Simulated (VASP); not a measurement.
# TiZn3 in VASP: notebook

Runs on TiZn3. Level: r2SCAN. Tasks: single point.

Everything below comes from runs of VASP 6.6.1. Logs are shortened: lines on timing, memory, paths and dates and some standing lists are left out, and cuts for length are marked.

**1. The cell of the first run**

Symmetry: Pm-3m, No. 221, cubic system. Conventional cell: a = 3.932 Å, b = 3.932 Å, c = 3.932 Å, α = 90.00°, β = 90.00°, γ = 90.00°. Ti (site symmetry m-3m) has 12 Zn at 2.78 Å within 3.7 Å. Zn (site symmetry 4/mmm) has 4 Ti at 2.78 Å and 8 Zn at 2.78 Å within 3.7 Å.

**2. Single point, r2SCAN**

The input, POSCAR:

```
TiZn3
1.0
    3.9322000000      0.0000000000      0.0000000000
    0.0000000000      3.9322000000      0.0000000000
    0.0000000000      0.0000000000      3.9322000000
Ti Zn
1 3
Direct
    0.0000000000      0.0000000000      0.0000000000
    0.0000000000      0.5000000000      0.5000000000
    0.5000000000      0.0000000000      0.5000000000
    0.5000000000      0.5000000000      0.0000000000
```

The input, INCAR.step1:

```
ALGO = Normal ; EDIFF = 1E-4
ENCUT = 520 ; GGA = PE
ISMEAR = -1 ; LASPH = T
LCHARG = F ; LREAL = F
LWAVE = T ; NBANDS = 32
NELM = 100 ; PREC = Accurate
SIGMA = 0.1
```

The input, INCAR.step2:

```
ALGO = Normal ; EDIFF = 1E-6
ENCUT = 520 ; ISIF = 2
ISMEAR = -1 ; ISTART = 1
LASPH = T ; LCHARG = F
LMIXTAU = T ; LREAL = F
LWAVE = F ; METAGGA = R2SCAN
NBANDS = 32 ; NELM = 100
PREC = Accurate ; SIGMA = 0.1
```

The input, KPOINTS:

```
k-points
0
Gamma
  6 6 6
```

Potentials or basis: VASP PAW PBE potentials, release 64 (Ti_sv, Zn).

On the command line:

```
$ cat potpaw_PBE.64/Ti_sv/POTCAR potpaw_PBE.64/Zn/POTCAR > POTCAR
$ cp INCAR.step1 INCAR
$ mpirun -np 1 vasp_std > vasp.out
$ cp INCAR.step2 INCAR
$ mpirun -np 1 vasp_std > vasp.out
```

OUTCAR:

```text
EDIFF = 1E-6
   ENCUT = 520
   ISIF = 2
   ISMEAR = -1
   ISTART = 1
   LASPH = T
   LREAL = F
   METAGGA = R2SCAN
   NELM = 100
   PREC = Accurate

 ion  position               nearest neighbor table
   1  0.000  0.000  0.000-   2 2.78   3 2.78   4 2.78   2 2.78   3 2.78   2 2.78   4 2.78   2 2.78
                             3 2.78   4 2.78   3 2.78   4 2.78
   2  0.000  0.500  0.500-   1 2.78   3 2.78   4 2.78   1 2.78   4 2.78   1 2.78   3 2.78   1 2.78
                             3 2.78   4 2.78   4 2.78   3 2.78
   3  0.500  0.000  0.500-   1 2.78   2 2.78   4 2.78   1 2.78   4 2.78   2 2.78   4 2.78   4 2.78
                             1 2.78   2 2.78   1 2.78   2 2.78
   4  0.500  0.500  0.000-   1 2.78   2 2.78   3 2.78   2 2.78   3 2.78   1 2.78   3 2.78   3 2.78
                             1 2.78   2 2.78   2 2.78   1 2.78

  LATTYP: Found a simple cubic cell.
 ALAT       =     3.9322000000

  Lattice vectors:

 A1 = (   3.9322000000,   0.0000000000,   0.0000000000)
 A2 = (   0.0000000000,   3.9322000000,   0.0000000000)
 A3 = (   0.0000000000,   0.0000000000,   3.9322000000)

Analysis of symmetry for initial positions (statically):
=====================================================================
 Subroutine PRICEL returns:
 Original cell was already a primitive cell.

 Routine SETGRP: Setting up the symmetry group for a
 simple cubic supercell.

 Subroutine GETGRP returns: Found 48 space group operations
 (whereof 48 operations were pure point group operations)
 out of a pool of 48 trial point group operations.

The static configuration has the point symmetry O_h .

Analysis of symmetry for dynamics (positions and initial velocities):
=====================================================================
 Subroutine PRICEL returns:
 Original cell was already a primitive cell.

 Routine SETGRP: Setting up the symmetry group for a
 simple cubic supercell.

 Subroutine GETGRP returns: Found 48 space group operations
 (whereof 48 operations were pure point group operations)
 out of a pool of 48 trial point group operations.

The dynamic configuration has the point symmetry O_h .

 Subroutine INISYM returns: Found 48 space group operations
 (whereof 48 operations are pure point group operations),
 and found     1 'primitive' translations

----------------------------------------------------------------------------------------

                                     Primitive cell

  volume of cell :      60.8005

  direct lattice vectors                    reciprocal lattice vectors
     3.932200000  0.000000000  0.000000000     0.254310564  0.000000000  0.000000000
     0.000000000  3.932200000  0.000000000     0.000000000  0.254310564  0.000000000
     0.000000000  0.000000000  3.932200000     0.000000000  0.000000000  0.254310564

  length of vectors
     3.932200000  3.932200000  3.932200000     0.254310564  0.254310564  0.254310564

  position of ions in fractional coordinates (direct lattice)
     0.000000000  0.000000000  0.000000000
     0.000000000  0.500000000  0.500000000
     0.500000000  0.000000000  0.500000000
     0.500000000  0.500000000  0.000000000

  ion indices of the primitive-cell ions
   primitive index   ion index
                 1           1
                 2           2
                 3           3
                 4           4

----------------------------------------------------------------------------------------

 KPOINTS: k-points

Automatic generation of k-mesh.
 Grid dimensions read from file:
 generate k-points for:    6    6    6

 Generating k-lattice:

  Cartesian coordinates                     Fractional coordinates (reciprocal lattice)
     0.042385094  0.000000000  0.000000000     0.166666667  0.000000000  0.000000000
     0.000000000  0.042385094  0.000000000     0.000000000  0.166666667  0.000000000
     0.000000000  0.000000000  0.042385094     0.000000000  0.000000000  0.166666667

  Length of vectors
     0.042385094  0.042385094  0.042385094

  Shift w.r.t. Gamma in fractional coordinates (k-lattice)
     0.000000000  0.000000000  0.000000000

 Subroutine IBZKPT returns following result:
 ===========================================

 Found     20 irreducible k-points:

 Following reciprocal coordinates:
            Coordinates               Weight
  0.000000  0.000000  0.000000      1.000000
  0.166667  0.000000  0.000000      6.000000
  0.333333  0.000000  0.000000      6.000000
  0.500000  0.000000  0.000000      3.000000
  0.166667  0.166667  0.000000     12.000000
  0.333333  0.166667  0.000000     24.000000
[... 12 lines left out ...]
  0.500000  0.500000  0.333333      6.000000
  0.500000  0.500000  0.500000      1.000000
   k-points           NKPTS =     20   k-points in BZ     NKDIM =     20   number of bands    NBANDS=     32
   number of dos      NEDOS =    301   number of ions     NIONS =      4
   total plane-waves  NPLWV =  27000
   dimension x,y,z NGX =    30 NGY =   30 NGZ =   30
   dimension x,y,z NGXF=    60 NGYF=   60 NGZF=   60
   ions per type =               1   3
   NGX,Y,Z   is equivalent  to a cutoff of  12.68, 12.68, 12.68 a.u.
   NGXF,Y,Z  is equivalent  to a cutoff of  25.37, 25.37, 25.37 a.u.
 SYSTEM =  unknown system
   PREC   = accura    normal or accurate (medium, high low for compatibility)
   ISTART =      1    job   : 0-new  1-cont  2-samecut
   ICHARG =      0    charge: 1-file 2-atom 10-const
   ISPIN  =      1    spin polarized calculation?
   LNONCOLLINEAR =      F non collinear calculations
   LSORBIT =      F    spin-orbit coupling
   LASPH  =      T    aspherical Exc in radial PAW
   ENCUT  =  520.0 eV  38.22 Ry    6.18 a.u.   7.31  7.31  7.31*2*pi/ulx,y,z
   NELM   =    100;   NELMIN=  2; NELMDL=  0     # of ELM steps
   EDIFF  = 0.1E-05   stopping-criterion for ELM
   LREAL  =      F    real-space projection
   EDIFFG = 0.1E-04   stopping-criterion for IOM
   NSW    =      0    number of steps for IOM
   IBRION =     -1    ionic relax: 0-MD 1-quasi-New 2-CG
   NFREE  =      0    steps in history (QN), initial steepest desc. (CG)
   ISIF   =      2    stress and relaxation
   ISYM   =      2    0-nonsym 1-usesym 2-fastsym
   POTIM  = 0.5000    time-step for ionic-motion
   TEBEG  =    0.0;   TEEND  =   0.0 temperature during run
   PSTRESS=    0.0 pullay stress
   NELECT =      48.0000    total number of electrons
   NUPDOWN=      -1.0000    fix difference up-down
   EMIN   =  10.00;   EMAX   =-10.00  energy-range for DOS
   EFERMI =   0.00;   METHOD = LEGACY
   ISMEAR =    -1;   SIGMA  =   0.10  broadening in eV -4-tet -1-fermi 0-gaus
   EFERMI_NEDOS =   21; number of points for ismear=-14 and -15
   IALGO  =     38    algorithm
   IMIX   =      4    mixing-type and parameters
     AMIX     =   0.40;   BMIX     =  1.00
     AMIX_MAG =   1.60;   BMIX_MAG =  1.00
  volume/ion in A,a.u.               =      15.20       102.58
  Fermi-wavevector in a.u.,A,eV,Ry     =   1.513049  2.859248 31.148050  2.289317
  Thomas-Fermi vector in A             =   2.622892
   LORBIT       =      0    0 simple, 1 ext, 2 COOP (PROOUT), +10 PAW based schemes
   METAGGA = R2SCAN    functional components
   LHFCALC =     F    Hartree Fock is set to
   AEXX    =    0.0000 exact exchange contribution
   IVDW    =     0    specifies the selected vdW correction
   LEPSILON=     F    determine dielectric tensor
   LRPA    =     F    only Hartree local field effects (RPA)
 non-spin polarized calculation
  energy-cutoff  :      520.00
  volume of cell :       60.80
 maximum number of plane-waves:      1662
 NGX is ok and might be reduce to    30
   NGX = 15   NGY = 15   NGZ = 15

 number of electron      47.9999979 magnetization

 Free energy of the ion-electron system (eV)
  ---------------------------------------------------
  ext. energy  EPLUGINS =         0.00000000
  ---------------------------------------------------
  free energy    TOTEN  =       -40.54899100 eV

  energy without entropy =      -40.44479588  energy(sigma->0) =      -40.49689344

 E-fermi :   4.2490     XC(G=0): -12.7924

 val. band max:        4.2175142820   @ k =   0.1667   0.0000   0.0000
 cond. band min:       4.2496260996   @ k =   0.5000   0.3333   0.1667
 fundamental gap:      0.0321118175
 Fermi energy:         4.2490290755

 k-point     1 :       0.0000    0.0000    0.0000
  band No.  band energies     occupation
      1     -54.9784      2.00000
      2     -30.1927      2.00000
      3     -30.1927      2.00000
      4     -30.1927      2.00000
      5      -5.4058      2.00000
      6      -3.6884      2.00000
[... 24 lines left out ...]
     31      10.1511      0.00000
     32      13.2105      0.00000

 k-point     2 :       0.1667    0.0000    0.0000
  band No.  band energies     occupation
      1     -54.9782      2.00000
      2     -30.1979      2.00000
      3     -30.1925      2.00000
      4     -30.1925      2.00000
      5      -5.1102      2.00000
      6      -3.6258      2.00000
[... 24 lines left out ...]
     31      11.6793      0.00000
     32      12.7846      0.00000

 k-point     3 :       0.3333    0.0000    0.0000
  band No.  band energies     occupation
      1     -54.9777      2.00000
      2     -30.2084      2.00000
      3     -30.1921      2.00000
      4     -30.1921      2.00000
      5      -4.3010      2.00000
      6      -3.4796      2.00000
[... 24 lines left out ...]
     31      11.0534      0.00000
     32      11.0534      0.00000

 k-point     4 :       0.5000    0.0000    0.0000
  band No.  band energies     occupation
      1     -54.9775      2.00000
      2     -30.2136      2.00000
      3     -30.1919      2.00000
      4     -30.1919      2.00000
      5      -3.7176      2.00000
      6      -3.4090      2.00000
[... 514 lines left out ...]
     31       9.2255      0.00000
     32      10.5690      0.00000

 k-point    19 :       0.5000    0.5000    0.3333
  band No.  band energies     occupation
      1     -54.9761      2.00000
      2     -30.2086      2.00000
      3     -30.2086      2.00000
      4     -30.2037      2.00000
      5      -3.5809      2.00000
      6      -3.5809      2.00000
[... 24 lines left out ...]
     31       8.5913      0.00000
     32       9.3353      0.00000

 k-point    20 :       0.5000    0.5000    0.5000
  band No.  band energies     occupation
      1     -54.9759      2.00000
      2     -30.2079      2.00000
      3     -30.2079      2.00000
      4     -30.2079      2.00000
      5      -3.6443      2.00000
      6      -3.6443      2.00000
[... 24 lines left out ...]
     31       8.2576      0.00000
     32       8.4665      0.00000

------------------------ aborting loop because EDIFF is reached ----------------------------------------

  FORCE on cell =-STRESS in cart. coord.  units (eV):
  Direction    XX          YY          ZZ          XY          YZ          ZX
  --------------------------------------------------------------------------------------
  -------------------------------------------------------------------------------------
  Total       -1.4226248     -1.4226248     -1.4226248      0.0000000     -0.0000000     -0.0000000
  in kB      -37.4881633    -37.4881633    -37.4881633      0.0000000     -0.0000000     -0.0000000
  external PRESSURE =     -37.4881633 kB  Pullay stress =       0.0000000 kB

 VOLUME and BASIS-vectors are now :
 -----------------------------------------------------------------------------
  energy-cutoff  :      520.00
  volume of cell :       60.80
      direct lattice vectors                 reciprocal lattice vectors
     3.932200000  0.000000000  0.000000000     0.254310564  0.000000000  0.000000000
     0.000000000  3.932200000  0.000000000     0.000000000  0.254310564  0.000000000
     0.000000000  0.000000000  3.932200000     0.000000000  0.000000000  0.254310564

 POSITION                                       TOTAL-FORCE (eV/Angst)
 -----------------------------------------------------------------------------------
      0.00000      0.00000      0.00000         0.000000      0.000000      0.000000
      0.00000      1.96610      1.96610         0.000000      0.000000      0.000000
      1.96610      0.00000      1.96610         0.000000      0.000000      0.000000
      1.96610      1.96610      0.00000         0.000000      0.000000      0.000000
 -----------------------------------------------------------------------------------
    total drift:                                0.000000      0.000000     -0.000000

  FREE ENERGIE OF THE ION-ELECTRON SYSTEM (eV)
  ---------------------------------------------------
  free  energy   TOTEN  =       -40.5489909977 eV

  energy  without entropy=      -40.4447958817  energy(sigma->0) =      -40.49689344
```

Run time: 1.8 min. Hardware: 1 thread of Intel Xeon 6975P-C (Granite Rapids), shared host; peak memory 0.18 GiB.

Results:

* Free energy: -40.5490 eV
* Pressure: -3.7 GPa
* Band gap on the k mesh: zero (bands 24 and 25 overlap by 2.18 eV)

Caveat: the cell stands under tension; the PAW data sets were made with another functional, which shifts forces and pressure a little.

(Part 1 of 2 ends here.)

The gap in the log of VASP goes by the Fermi energy; the results here count the filled bands.